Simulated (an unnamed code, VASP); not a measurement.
# Be14C8N in two plane-wave programs

Wanted: the spread between two codes on one cell, functional and k mesh. The structure shown is the end of the VASP relaxation below.

Main program and level: unnamed code; plane waves, with VASP 6.6.1 beside it; single point at PBE.

## 1. Set-up

The cell holds 23 atoms: 8 C, 14 Be and 1 N. Cell: a = 6.124 Å, b = 6.124 Å, c = 6.124 Å, α = 60.0°, β = 60.0°, γ = 60.0°. It derives from Be2C. Nearest the centre at fractional (0.250, 0.250, 0.500): N23 at 0.04 Å, C4 at 1.26 Å, C6 at 1.27 Å, Be10 at 2.45 Å, Be12 at 2.46 Å, Be11 at 2.46 Å, Be13 at 2.46 Å, Be17 at 2.48 Å. The cell carries charge +1.

## 2. VASP: relaxation, PBE

This run makes the geometry at which the two programs are then compared.

Lines of VASP's logs that name or quote its potential files are left out.

Contents of INCAR:

```
SYSTEM = Be14C8N
PREC = Normal
ENCUT = 400
EDIFF = 1E-05
NELM = 120
ISMEAR = 0
SIGMA = 0.05
LREAL = Auto
ALGO = Fast
GGA = PE
NELECT = 64
NBANDS = 55
LORBIT = 11
LWAVE = .FALSE.
LCHARG = .FALSE.
NCORE = 3
IBRION = 2
NSW = 60
ISIF = 2
EDIFFG = -0.05
POTIM = 0.4
MAXMIX = 40
ISYM = 0
```

Contents of POSCAR:

```
Be14C8N
1.0
    0.0000000000      4.3300000000      4.3300000000
    4.3300000000      0.0000000000      4.3300000000
    4.3300000000      4.3300000000      0.0000000000
C Be N
8 14 1
Direct
    0.0015536536     -0.0029279115      0.0041029144
    0.0041951615     -0.0030245078      0.4992794058
   -0.0062884920      0.4994440658      0.0046939622
    0.0010150264      0.5025661460      0.4969257212
    0.4930262236      0.0014533926     -0.0005590146
    0.4980501908     -0.0010074350      0.5050896014
    0.5021132256      0.5000503048     -0.0000551491
    0.4983496884      0.5012123054      0.5028350027
    0.3728377288      0.3667657156      0.8820386813
    0.3721046339      0.8713117682      0.3780477915
    0.3747190535      0.8792645252      0.8722727201
    0.8796503209      0.3759794418      0.3734404562
    0.8685959137      0.3744095429      0.8773591849
    0.8691033689      0.8777161925      0.3803825794
    0.8761927802      0.8777432117      0.8729231028
    0.1233030986      0.1233963023      0.1267604099
    0.1230657151      0.6300099867      0.1221589190
    0.1122636194      0.6263450215      0.6306939508
    0.6271480236      0.1182287670      0.1346205576
    0.6273070280      0.1188097314      0.6254133828
    0.6265933259      0.6258639586      0.1217987413
    0.6261700969      0.6230145070      0.6251134266
    0.3740171944      0.3715929688      0.3745055480
```

Contents of KPOINTS:

```
Automatic mesh
0
Gamma
2 2 2
0 0 0
```

The projector-augmented-wave data sets are C, Be and N (PBE family, release 64).

Launch:

```sh
> mpirun -np 3 vasp_std
```

Numbers of over 12 decimals in the logs are rounded to 6 here.

Output:

```text
[banner, memory and clock lines left out]
running    3 mpi-ranks, on    1 nodes
 distrk:  each k-point on    3 cores,    1 groups
 distr:  one band on    3 cores,    1 groups

 POSCAR found type information on POSCAR C BeN
 POSCAR found :  3 types and      23 ions
 LDA part: xc-table for (Slater+PW92), standard interpolation
 POSCAR, INCAR and KPOINTS ok, starting setup
 FFT: planning ... GRIDC
 FFT: planning ... GRID_SOFT
 FFT: planning ... GRID
 WAVECAR not read
 entering main loop
       N       E                     dE             d eps       ncg     rms          rms(c)
DAV:   1     0.109500995058E+03    0.10950E+03   -0.24279E+04   880   0.862E+02
DAV:   2    -0.130741057403E+03   -0.24024E+03   -0.22325E+03  1148   0.198E+02
DAV:   3    -0.145633557970E+03   -0.14893E+02   -0.14617E+02  1184   0.455E+01
DAV:   4    -0.145966258516E+03   -0.33270E+00   -0.33161E+00  1152   0.778E+00
DAV:   5    -0.145976625664E+03   -0.10367E-01   -0.10360E-01  1192   0.114E+00BRMIX: very serious problems
 the old and the new charge density differ
 old charge density:    65.00000 new   64.00000
    0.163E+01
RMM:   6    -0.139364459306E+03    0.66122E+01   -0.23057E+01   880   0.123E+01    0.101E+01
RMM:   7    -0.137374399253E+03    0.19901E+01   -0.37558E+00   880   0.624E+00    0.443E+00
RMM:   8    -0.137236124965E+03    0.13827E+00   -0.97942E-01   880   0.316E+00    0.229E+00
RMM:   9    -0.137222504377E+03    0.13621E-01   -0.13725E-01   881   0.132E+00    0.909E-01
RMM:  10    -0.137218734189E+03    0.37702E-02   -0.22347E-02   885   0.646E-01    0.301E-01
RMM:  11    -0.137218703612E+03    0.30577E-04   -0.51756E-03   890   0.262E-01    0.172E-01
RMM:  12    -0.137218804455E+03   -0.10084E-03   -0.10356E-03   906   0.118E-01    0.106E-01
RMM:  13    -0.137218866016E+03   -0.61561E-04   -0.24337E-04   880   0.608E-02    0.364E-02
RMM:  14    -0.137218883749E+03   -0.17733E-04   -0.52244E-05   795   0.282E-02    0.143E-02
RMM:  15    -0.137218884397E+03   -0.64772E-06   -0.10382E-05   634   0.115E-02
   1 F= -.13721888E+03 E0= -.13721251E+03  d E =-.137219E+03
[... from here on, the cycles between the ionic steps are left out ...]
   2 F= -.13772331E+03 E0= -.13771841E+03  d E =-.504422E+00
   3 F= -.13782033E+03 E0= -.13781558E+03  d E =-.601442E+00
  34 F= -.14059920E+03 E0= -.14059920E+03  d E =-.167014E-01
  35 F= -.14060172E+03 E0= -.14060172E+03  d E =-.192142E-01
  36 F= -.14060504E+03 E0= -.14060504E+03  d E =-.332935E-02
  37 F= -.14060980E+03 E0= -.14060980E+03  d E =-.808937E-02
  38 F= -.14061177E+03 E0= -.14061177E+03  d E =-.196495E-02
  39 F= -.14061321E+03 E0= -.14061321E+03  d E =-.340856E-02
  40 F= -.14061393E+03 E0= -.14061393E+03  d E =-.718745E-03
  41 F= -.14061527E+03 E0= -.14061527E+03  d E =-.205756E-02
  42 F= -.14061438E+03 E0= -.14061438E+03  d E =-.116962E-02
  43 F= -.14061550E+03 E0= -.14061550E+03  d E =-.228782E-02
  44 F= -.14061597E+03 E0= -.14061597E+03  d E =-.470169E-03
  45 F= -.14061628E+03 E0= -.14061628E+03  d E =-.776619E-03
  46 F= -.14061655E+03 E0= -.14061655E+03  d E =-.268741E-03
 trial-energy change:   -0.000269  1 .order   -0.000269   -0.000444   -0.000093
 step:   0.2323(harm=  0.2323)  dis= 0.00125  next Energy=  -140.616559 (dE=-0.281E-03)
 bond charge predicted
       N       E                     dE             d eps       ncg     rms          rms(c)
DAV:   1    -0.140616560094E+03   -0.18235E-04   -0.12210E-03  1112   0.139E-01    0.100E-02
RMM:   2    -0.140616560083E+03    0.11396E-07   -0.37581E-05   715   0.230E-02
  47 F= -.14061656E+03 E0= -.14061656E+03  d E =-.282166E-03
 curvature:  -0.33 expect dE=-0.879E-04 dE for cont linesearch -0.328E-09
 trial: gam= 0.09315 g(F)=  0.267E-03 g(S)=  0.000E+00 ort = 0.261E-05 (trialstep = 0.193E+00)
 search vector abs. value=  0.327E-03
 reached required accuracy - stopping structural energy minimisation
```

OUTCAR, selected parts (step 2):

```text
NELECT = 64

 ion  position               nearest neighbor table
   1  0.002  0.997  0.004-  17 1.84  16 1.85  11 1.87  19 1.87  15 1.88  14 1.88  13 1.89
   2  0.004  0.997  0.499-  10 1.84  18 1.85  16 1.86  14 1.87  15 1.87  20 1.88  12 1.90
   3  0.994  0.499  0.005-  21 1.84  12 1.84  18 1.87  16 1.88  13 1.89  17 1.89  15 1.89   9 1.90

 Found      8 irreducible k-points:

   k-points           NKPTS =      8   k-points in BZ     NKDIM =      8   number of bands    NBANDS=     55

   dimension x,y,z NGX =    30 NGY =   30 NGZ =   30
   dimension x,y,z NGXF=    60 NGYF=   60 NGZF=   60

   ENCUT  =  400.0 eV  29.40 Ry    5.42 a.u.   9.99  9.99  9.99*2*pi/ulx,y,z

 k-points in reciprocal lattice and weights: Automatic mesh
   0.00000000  0.00000000  0.00000000       0.125
   0.50000000  0.00000000  0.00000000       0.125
   0.00000000  0.50000000  0.00000000       0.125
   0.00000000  0.00000000  0.50000000       0.125
   0.50000000  0.50000000  0.50000000       0.125
   0.50000000  0.50000000  0.00000000       0.125
   0.00000000  0.50000000  0.50000000       0.125
   0.50000000  0.00000000  0.50000000       0.125

 average (electrostatic) potential at core
       1 -46.1656       2 -46.1662       3 -46.4734       4 -49.0088       5 -46.4729
       6 -49.0251       7 -46.1659       8 -46.1655       9 -31.9187      10 -32.2757
      11 -32.2727      12 -32.2724      13 -32.2706      14 -32.4670      15 -31.7936
      16 -31.9178      17 -32.2759      18 -32.2765      19 -32.2718      20 -32.2744
      21 -31.7928      22 -32.4675      23 -65.7394

 E-fermi :   7.0080

 k-point     1 :       0.0000    0.0000    0.0000
  band No.  band energies     occupation
    ...
     28       5.4108      2.00000
     29       6.0197      2.00000
     30       6.1874      2.00000
     31       6.3184      2.00000
     32       6.8096      2.00000
     33       8.2995      0.00000
     34       8.7355      0.00000
     35       8.8039      0.00000
     36       8.9544      0.00000
     37       9.8739      0.00000
    ...

 k-point     2 :       0.5000    0.0000    0.0000
  band No.  band energies     occupation
    ...
     28       4.3384      2.00000
     29       5.6957      2.00000
     30       5.6996      2.00000
     31       5.9335      2.00000
     32       6.5582      2.00000
     33       7.5381      0.00000
     34       8.1575      0.00000
     35       9.8115      0.00000
     36      10.7694      0.00000
     37      11.2973      0.00000
    ...

 k-point     3 :       0.0000    0.5000    0.0000
  band No.  band energies     occupation
    ...
     28       4.3286      2.00000
     29       5.6947      2.00000
     30       5.7139      2.00000
     31       5.9400      2.00000
     32       6.5496      2.00000
     33       7.4559      0.00000
     34       8.1406      0.00000
     35       9.8224      0.00000
     36      10.8055      0.00000
     37      11.3231      0.00000
    ...

  Total       -7.9616124     -7.9609440     -2.3257173     10.8287481     -0.1645661      0.1900403
  in kB      -78.5629763    -78.5563804    -22.9495310    106.8550741     -1.6238929      1.8752649
  external PRESSURE =     -60.0229626 kB  Pullay stress =       0.0000000 kB

  energy-cutoff  :      400.00
  volume of cell :      162.37
      direct lattice vectors                 reciprocal lattice vectors
     0.000000000  4.330000000  4.330000000    -0.115473441  0.115473441  0.115473441
     4.330000000  0.000000000  4.330000000     0.115473441 -0.115473441  0.115473441
     4.330000000  4.330000000  0.000000000     0.115473441  0.115473441 -0.115473441

 POSITION                                       TOTAL-FORCE (eV/Angst)
 -----------------------------------------------------------------------------------
      4.39120      4.38829      8.60149         0.002852      0.007278     -0.003689
      6.43961      6.43763      8.60144         0.002868      0.000269      0.002602
      6.48808      4.34056      2.20379         0.002641      0.003989     -0.008280
      4.13814      2.36115      2.19700         0.016096     -0.018234      0.002435
      4.34351      6.48592      2.20262         0.001468     -0.000545     -0.006240
      2.34955      4.14979      2.20937        -0.032857      0.034989      0.006731
      6.44059      6.43805      4.46535         0.004284      0.003742     -0.008156
      4.39158      4.39002      4.46570         0.000344     -0.004142     -0.005342
      5.41964      5.40995      3.27283        -0.001217     -0.003548      0.000960
      5.39344      3.17856      5.38655        -0.017593     -0.022583     -0.007002
      7.65240      5.43802      5.38423         0.012467      0.002155      0.005623
      3.17554      5.38794      5.38683        -0.005089     -0.003261      0.002272
      5.44231      7.65244      5.38786        -0.002130      0.016945     -0.002779
      5.44182      5.38690      7.73220         0.010484     -0.015619      0.009639
      7.57774      7.58020      7.68630         0.006216      0.001156     -0.003118
      1.08323      1.08580      1.13381         0.001314     -0.003743     -0.000100
      3.18374      1.06251      3.34609        -0.004815     -0.002945      0.007663
      5.43501      3.31538      3.34805         0.009237      0.008309     -0.004400
      1.05544      3.16893      3.35191        -0.003986     -0.006878      0.006461
      3.32948      5.44305      3.35104         0.013303      0.008530      0.005650
      3.25199      3.24872      5.38234        -0.001194      0.000023     -0.000419
      5.41179      5.41898      5.33401         0.003504     -0.020392      0.005471
      3.24489      3.25505      2.20451        -0.018194      0.014506     -0.005981
 -----------------------------------------------------------------------------------
    total drift:                               -0.008031      0.011369     -0.037966

  FREE ENERGIE OF THE ION-ELECTRON SYSTEM (eV)
  ---------------------------------------------------
  free  energy   TOTEN  =      -140.6165600828 eV

  energy  without entropy=     -140.6165600818  energy(sigma->0) =     -140.61656008

 reached required accuracy - stopping structural energy minimisation

 total charge
# of ion       s       p       d       tot
------------------------------------------
    1        0.819   1.693   0.000   2.512
    2        0.819   1.693   0.000   2.512
    3        0.805   1.686   0.000   2.490
    4        0.853   1.699   0.000   2.552
    5        0.805   1.686   0.000   2.491
    6        0.851   1.702   0.000   2.553
    7        0.819   1.693   0.000   2.512
    8        0.819   1.693   0.000   2.512
    9        0.436   0.877   0.000   1.313
   10        0.419   0.792   0.000   1.211
   11        0.419   0.792   0.000   1.212
   12        0.420   0.794   0.000   1.214
   13        0.420   0.794   0.000   1.214
   14        0.472   0.834   0.000   1.307
   15        0.409   0.772   0.000   1.181
   16        0.436   0.877   0.000   1.312
   17        0.418   0.789   0.000   1.208
   18        0.418   0.789   0.000   1.207
   19        0.421   0.796   0.000   1.217
   20        0.421   0.796   0.000   1.217
   21        0.408   0.772   0.000   1.180
   22        0.473   0.835   0.000   1.307
   23        1.293   2.589   0.000   3.882
--------------------------------------------------
tot         13.872  27.444   0.000  41.316

[... 3 further parts left out ...]
```

The cell is charged against a uniform background.

[end of part 1 of 2]

[Lines on the potential files, build, host, timing and source positions are cut from VASP's logs without a mark.]

[Logs are printed without paths, hosts, clocks, repeated set-up lines and the standing remarks that a program may print on its own settings, such as how far it seeks lower states.]

[Hosts, paths, dates, database ids (printed as entryN), source tags and the programs' standing remarks are cut or masked in the printed files.]
